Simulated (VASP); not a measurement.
# YSn3 (Pm-3m) in VASP: a series of runs

Runs on YSn3. Level: r2SCAN. Tasks: single point, relaxation of cell and atoms.

Everything below comes from runs of VASP 6.6.1. Logs are shortened: lines on timing, memory, paths and dates and some standing lists are left out, and cuts for length are marked.

## Step 1: The cell of the first run

The structure is cubic, space group Pm-3m (No. 221). The conventional cell has a = 4.514 Å, b = 4.514 Å, c = 4.514 Å, α = 90.00°, β = 90.00°, γ = 90.00°. Y (site symmetry m-3m) has 12 Sn at 3.19 Å within 4.2 Å. Sn (site symmetry 4/mmm) has 4 Y at 3.19 Å and 8 Sn at 3.19 Å within 4.2 Å.

## Step 2: Single point, r2SCAN

Input file POSCAR:

```
YSn3
1.0
    4.5141285644      0.0000000000      0.0000000000
    0.0000000000      4.5141285644      0.0000000000
    0.0000000000      0.0000000000      4.5141285644
Y Sn
1 3
Direct
    0.0000000000      0.0000000000      0.0000000000
    0.0000000000      0.5000000000      0.5000000000
    0.5000000000      0.0000000000      0.5000000000
    0.5000000000      0.5000000000      0.0000000000
```

Input file INCAR.step1:

```
SYSTEM = YSn3
  PREC = Accurate
  ENCUT = 520
  ISMEAR = -1
  SIGMA = 0.1
  LREAL = .FALSE.
  LASPH = .TRUE.
  NELM = 80
  NBANDS = 34
  GGA = PE
  ALGO = Normal
  EDIFF = 1E-4
  LWAVE = .TRUE.
  LCHARG = .FALSE.
```

Input file INCAR.step2:

```
SYSTEM = YSn3
  PREC = Accurate
  ENCUT = 520
  EDIFF = 1E-6
  ISMEAR = -1
  SIGMA = 0.1
  LREAL = .FALSE.
  LASPH = .TRUE.
  NELM = 80
  ALGO = Normal
  ISIF = 2
  LWAVE = .FALSE.
  LCHARG = .FALSE.
  METAGGA = R2SCAN
  LMIXTAU = .TRUE.
  NBANDS = 34
  ISTART = 1
```

Input file KPOINTS:

```
regular mesh
0
G
  5 5 5
  0 0 0
```

Potentials or basis: VASP PAW PBE potentials, release 64 (Y_sv, Sn_d).

Started as:

```console
> cat potpaw_PBE.64/Y_sv/POTCAR potpaw_PBE.64/Sn_d/POTCAR > POTCAR
> cp INCAR.step1 INCAR
> mpirun -np 1 vasp_std > vasp.out
> cp INCAR.step2 INCAR
> mpirun -np 1 vasp_std > vasp.out
```

OUTCAR:

```text
SYSTEM = YSn3
   PREC = Accurate
   ENCUT = 520
   EDIFF = 1E-6
   ISMEAR = -1
   LREAL = .FALSE.
   LASPH = .TRUE.
   NELM = 80
   ISIF = 2
   METAGGA = R2SCAN
   ISTART = 1

 ion  position               nearest neighbor table
   1  0.000  0.000  0.000-   2 3.19   3 3.19   4 3.19   2 3.19   3 3.19   2 3.19   4 3.19   2 3.19
                             3 3.19   4 3.19   3 3.19   4 3.19
   2  0.000  0.500  0.500-   1 3.19   3 3.19   4 3.19   1 3.19   4 3.19   1 3.19   3 3.19   1 3.19
                             3 3.19   4 3.19   4 3.19   3 3.19
   3  0.500  0.000  0.500-   1 3.19   2 3.19   4 3.19   1 3.19   4 3.19   2 3.19   4 3.19   4 3.19
                             1 3.19   2 3.19   1 3.19   2 3.19
   4  0.500  0.500  0.000-   1 3.19   2 3.19   3 3.19   2 3.19   3 3.19   1 3.19   3 3.19   3 3.19
                             1 3.19   2 3.19   2 3.19   1 3.19

  LATTYP: Found a simple cubic cell.
 ALAT       =     4.5141285644

  Lattice vectors:

 A1 = (   4.5141285644,   0.0000000000,   0.0000000000)
 A2 = (   0.0000000000,   4.5141285644,   0.0000000000)
 A3 = (   0.0000000000,   0.0000000000,   4.5141285644)

Analysis of symmetry for initial positions (statically):
=====================================================================
 Subroutine PRICEL returns:
 Original cell was already a primitive cell.

 Routine SETGRP: Setting up the symmetry group for a
 simple cubic supercell.

 Subroutine GETGRP returns: Found 48 space group operations
 (whereof 48 operations were pure point group operations)
 out of a pool of 48 trial point group operations.

The static configuration has the point symmetry O_h .

Analysis of symmetry for dynamics (positions and initial velocities):
=====================================================================
 Subroutine PRICEL returns:
 Original cell was already a primitive cell.

 Routine SETGRP: Setting up the symmetry group for a
 simple cubic supercell.

 Subroutine GETGRP returns: Found 48 space group operations
 (whereof 48 operations were pure point group operations)
 out of a pool of 48 trial point group operations.

The dynamic configuration has the point symmetry O_h .

 Subroutine INISYM returns: Found 48 space group operations
 (whereof 48 operations are pure point group operations),
 and found     1 'primitive' translations

----------------------------------------------------------------------------------------

                                     Primitive cell

  volume of cell :      91.9860

  direct lattice vectors                    reciprocal lattice vectors
     4.514128564  0.000000000  0.000000000     0.221526699  0.000000000  0.000000000
     0.000000000  4.514128564  0.000000000     0.000000000  0.221526699  0.000000000
     0.000000000  0.000000000  4.514128564     0.000000000  0.000000000  0.221526699

  length of vectors
     4.514128564  4.514128564  4.514128564     0.221526699  0.221526699  0.221526699

  position of ions in fractional coordinates (direct lattice)
     0.000000000  0.000000000  0.000000000
     0.000000000  0.500000000  0.500000000
     0.500000000  0.000000000  0.500000000
     0.500000000  0.500000000  0.000000000

  ion indices of the primitive-cell ions
   primitive index   ion index
                 1           1
                 2           2
                 3           3
                 4           4

----------------------------------------------------------------------------------------

 KPOINTS: regular mesh

Automatic generation of k-mesh.
 Grid dimensions read from file:
 generate k-points for:    5    5    5

 Generating k-lattice:

  Cartesian coordinates                     Fractional coordinates (reciprocal lattice)
     0.044305340  0.000000000  0.000000000     0.200000000  0.000000000  0.000000000
     0.000000000  0.044305340  0.000000000     0.000000000  0.200000000  0.000000000
     0.000000000  0.000000000  0.044305340     0.000000000  0.000000000  0.200000000

  Length of vectors
     0.044305340  0.044305340  0.044305340

  Shift w.r.t. Gamma in fractional coordinates (k-lattice)
     0.000000000  0.000000000  0.000000000

 Subroutine IBZKPT returns following result:
 ===========================================

 Found     10 irreducible k-points:

 Following reciprocal coordinates:
            Coordinates               Weight
  0.000000  0.000000  0.000000      1.000000
  0.200000  0.000000  0.000000      6.000000
  0.400000  0.000000  0.000000      6.000000
  0.200000  0.200000  0.000000     12.000000
  0.400000  0.200000  0.000000     24.000000
  0.400000  0.400000  0.000000     12.000000
  0.200000  0.200000  0.200000      8.000000
  0.400000  0.200000  0.200000     24.000000
  0.400000  0.400000  0.200000     24.000000
  0.400000  0.400000  0.400000      8.000000
   k-points           NKPTS =     10   k-points in BZ     NKDIM =     10   number of bands    NBANDS=     34
   number of dos      NEDOS =    301   number of ions     NIONS =      4
   total plane-waves  NPLWV =  46656
   dimension x,y,z NGX =    36 NGY =   36 NGZ =   36
   dimension x,y,z NGXF=    72 NGYF=   72 NGZF=   72
   ions per type =               1   3
   NGX,Y,Z   is equivalent  to a cutoff of  13.26, 13.26, 13.26 a.u.
   NGXF,Y,Z  is equivalent  to a cutoff of  26.52, 26.52, 26.52 a.u.
 SYSTEM =  YSn3
   PREC   = accura    normal or accurate (medium, high low for compatibility)
   ISTART =      1    job   : 0-new  1-cont  2-samecut
   ICHARG =      0    charge: 1-file 2-atom 10-const
   ISPIN  =      1    spin polarized calculation?
   LNONCOLLINEAR =      F non collinear calculations
   LSORBIT =      F    spin-orbit coupling
   LASPH  =      T    aspherical Exc in radial PAW
   ENCUT  =  520.0 eV  38.22 Ry    6.18 a.u.   8.39  8.39  8.39*2*pi/ulx,y,z
   NELM   =     80;   NELMIN=  2; NELMDL=  0     # of ELM steps
   EDIFF  = 0.1E-05   stopping-criterion for ELM
   LREAL  =      F    real-space projection
   EDIFFG = 0.1E-04   stopping-criterion for IOM
   NSW    =      0    number of steps for IOM
   IBRION =     -1    ionic relax: 0-MD 1-quasi-New 2-CG
   NFREE  =      0    steps in history (QN), initial steepest desc. (CG)
   ISIF   =      2    stress and relaxation
   ISYM   =      2    0-nonsym 1-usesym 2-fastsym
   POTIM  = 0.5000    time-step for ionic-motion
   TEBEG  =    0.0;   TEEND  =   0.0 temperature during run
   PSTRESS=    0.0 pullay stress
   NELECT =      53.0000    total number of electrons
   NUPDOWN=      -1.0000    fix difference up-down
   EMIN   =  10.00;   EMAX   =-10.00  energy-range for DOS
   EFERMI =   0.00;   METHOD = LEGACY
   ISMEAR =    -1;   SIGMA  =   0.10  broadening in eV -4-tet -1-fermi 0-gaus
   EFERMI_NEDOS =   21; number of points for ismear=-14 and -15
   IALGO  =     38    algorithm
   IMIX   =      4    mixing-type and parameters
     AMIX     =   0.40;   BMIX     =  1.00
     AMIX_MAG =   1.60;   BMIX_MAG =  1.00
  volume/ion in A,a.u.               =      23.00       155.19
  Fermi-wavevector in a.u.,A,eV,Ry     =   1.362259  2.574295 25.248988  1.855748
  Thomas-Fermi vector in A             =   2.488764
   LORBIT       =      0    0 simple, 1 ext, 2 COOP (PROOUT), +10 PAW based schemes
   METAGGA = R2SCAN    functional components
   LHFCALC =     F    Hartree Fock is set to
   AEXX    =    0.0000 exact exchange contribution
   IVDW    =     0    specifies the selected vdW correction
   LEPSILON=     F    determine dielectric tensor
   LRPA    =     F    only Hartree local field effects (RPA)
 non-spin polarized calculation
  energy-cutoff  :      520.00
  volume of cell :       91.99
 maximum number of plane-waves:      2517
 NGX is ok and might be reduce to    36
   NGX = 17   NGY = 17   NGZ = 17

 number of electron      53.0000018 magnetization

 Free energy of the ion-electron system (eV)
  ---------------------------------------------------
  ext. energy  EPLUGINS =         0.00000000
  ---------------------------------------------------
  free energy    TOTEN  =       -95.81523026 eV

  energy without entropy =      -95.75565774  energy(sigma->0) =      -95.78544400

 E-fermi :   9.1786     XC(G=0): -12.0439

 val. band max:        9.1684167844   @ k =   0.4000   0.2000   0.2000
 cond. band min:       9.5075473754   @ k =   0.2000   0.0000   0.0000
 fundamental gap:      0.3391305910
 Fermi energy:         9.1786313068

 k-point     1 :       0.0000    0.0000    0.0000
  band No.  band energies     occupation
      1     -35.3359      2.00000
      2     -14.7465      2.00000
      3     -14.7465      2.00000
      4     -14.7465      2.00000
      5     -13.2178      2.00000
      6     -13.2178      2.00000
[... 26 lines left out ...]
     33      11.9548      0.00000
     34      11.9548      0.00000

 k-point     2 :       0.2000    0.0000    0.0000
  band No.  band energies     occupation
      1     -35.3354      2.00000
      2     -14.7769      2.00000
      3     -14.7593      2.00000
      4     -14.7593      2.00000
      5     -13.2121      2.00000
      6     -13.1795      2.00000
[... 26 lines left out ...]
     33      12.9559      0.00000
     34      13.6413      0.00000

 k-point     3 :       0.4000    0.0000    0.0000
  band No.  band energies     occupation
      1     -35.3345      2.00000
      2     -14.8246      2.00000
      3     -14.7793      2.00000
      4     -14.7793      2.00000
      5     -13.2022      2.00000
      6     -13.1111      2.00000
[... 26 lines left out ...]
     33      12.3792      0.00000
     34      15.7590      0.00000
[... 186 lines left out ...]
 k-point     9 :       0.4000    0.4000    0.2000
  band No.  band energies     occupation
      1     -35.3330      2.00000
      2     -14.8138      2.00000
      3     -14.7961      2.00000
      4     -14.7916      2.00000
      5     -13.1297      2.00000
      6     -13.0973      2.00000
[... 26 lines left out ...]
     33      13.8612      0.00000
     34      14.6910      0.00000

 k-point    10 :       0.4000    0.4000    0.4000
  band No.  band energies     occupation
      1     -35.3325      2.00000
      2     -14.7981      2.00000
      3     -14.7836      2.00000
      4     -14.7836      2.00000
      5     -13.1345      2.00000
      6     -13.1096      2.00000
[... 26 lines left out ...]
     33      15.0898      0.00000
     34      15.0901      0.00000

------------------------ aborting loop because EDIFF is reached ----------------------------------------

  FORCE on cell =-STRESS in cart. coord.  units (eV):
  Direction    XX          YY          ZZ          XY          YZ          ZX
  --------------------------------------------------------------------------------------
  -------------------------------------------------------------------------------------
  Total        5.7621898      5.7621898      5.7621898     -0.0000000      0.0000000     -0.0000000
  in kB      100.3636322    100.3636322    100.3636322     -0.0000000      0.0000000     -0.0000000
  external PRESSURE =     100.3636322 kB  Pullay stress =       0.0000000 kB

 VOLUME and BASIS-vectors are now :
 -----------------------------------------------------------------------------
  energy-cutoff  :      520.00
  volume of cell :       91.99
      direct lattice vectors                 reciprocal lattice vectors
     4.514128564  0.000000000  0.000000000     0.221526699  0.000000000  0.000000000
     0.000000000  4.514128564  0.000000000     0.000000000  0.221526699  0.000000000
     0.000000000  0.000000000  4.514128564     0.000000000  0.000000000  0.221526699

 POSITION                                       TOTAL-FORCE (eV/Angst)
 -----------------------------------------------------------------------------------
      0.00000      0.00000      0.00000         0.000000      0.000000      0.000000
      0.00000      2.25706      2.25706         0.000000      0.000000      0.000000
      2.25706      0.00000      2.25706         0.000000      0.000000      0.000000
      2.25706      2.25706      0.00000         0.000000      0.000000      0.000000
 -----------------------------------------------------------------------------------
    total drift:                                0.000000      0.000000      0.000000

  FREE ENERGIE OF THE ION-ELECTRON SYSTEM (eV)
  ---------------------------------------------------
  free  energy   TOTEN  =       -95.8152302642 eV

  energy  without entropy=      -95.7556577419  energy(sigma->0) =      -95.78544400
```

Wall time 53 s (1 thread of Intel Xeon 6975P-C (Granite Rapids), shared host); peak memory 0.23 GiB.

What came out:

```yaml
Free_energy: -95.8152 eV
Pressure: 10.0 GPa
Band_gap_on_the_k_mesh: zero (an odd number of electrons rules out a gap without spin polarisation)
```

Levels at points of the mesh, in eV from the Fermi level:
| k point | band 22 | band 23 | band 24 | band 25 | band 26 | band 27 | band 28 | band 29 | band 30 | band 31 |
| --- | --- | --- | --- | --- | --- | --- | --- | --- | --- | --- |
| (0.00, 0.00, 0.00) | -5.33 | -3.66 | -3.66 | -3.66 | 1.53 | 1.53 | 1.53 | 1.85 | 2.12 | 2.12 |

Caveat: the cell stands under pressure; the PAW data sets were made with another functional, which shifts forces and pressure a little; spin-orbit coupling is left out, which moves the levels of the heavy elements.

(Part 1 of 2 ends here.)

The gap in the log of VASP goes by the Fermi energy; the results here count the filled bands.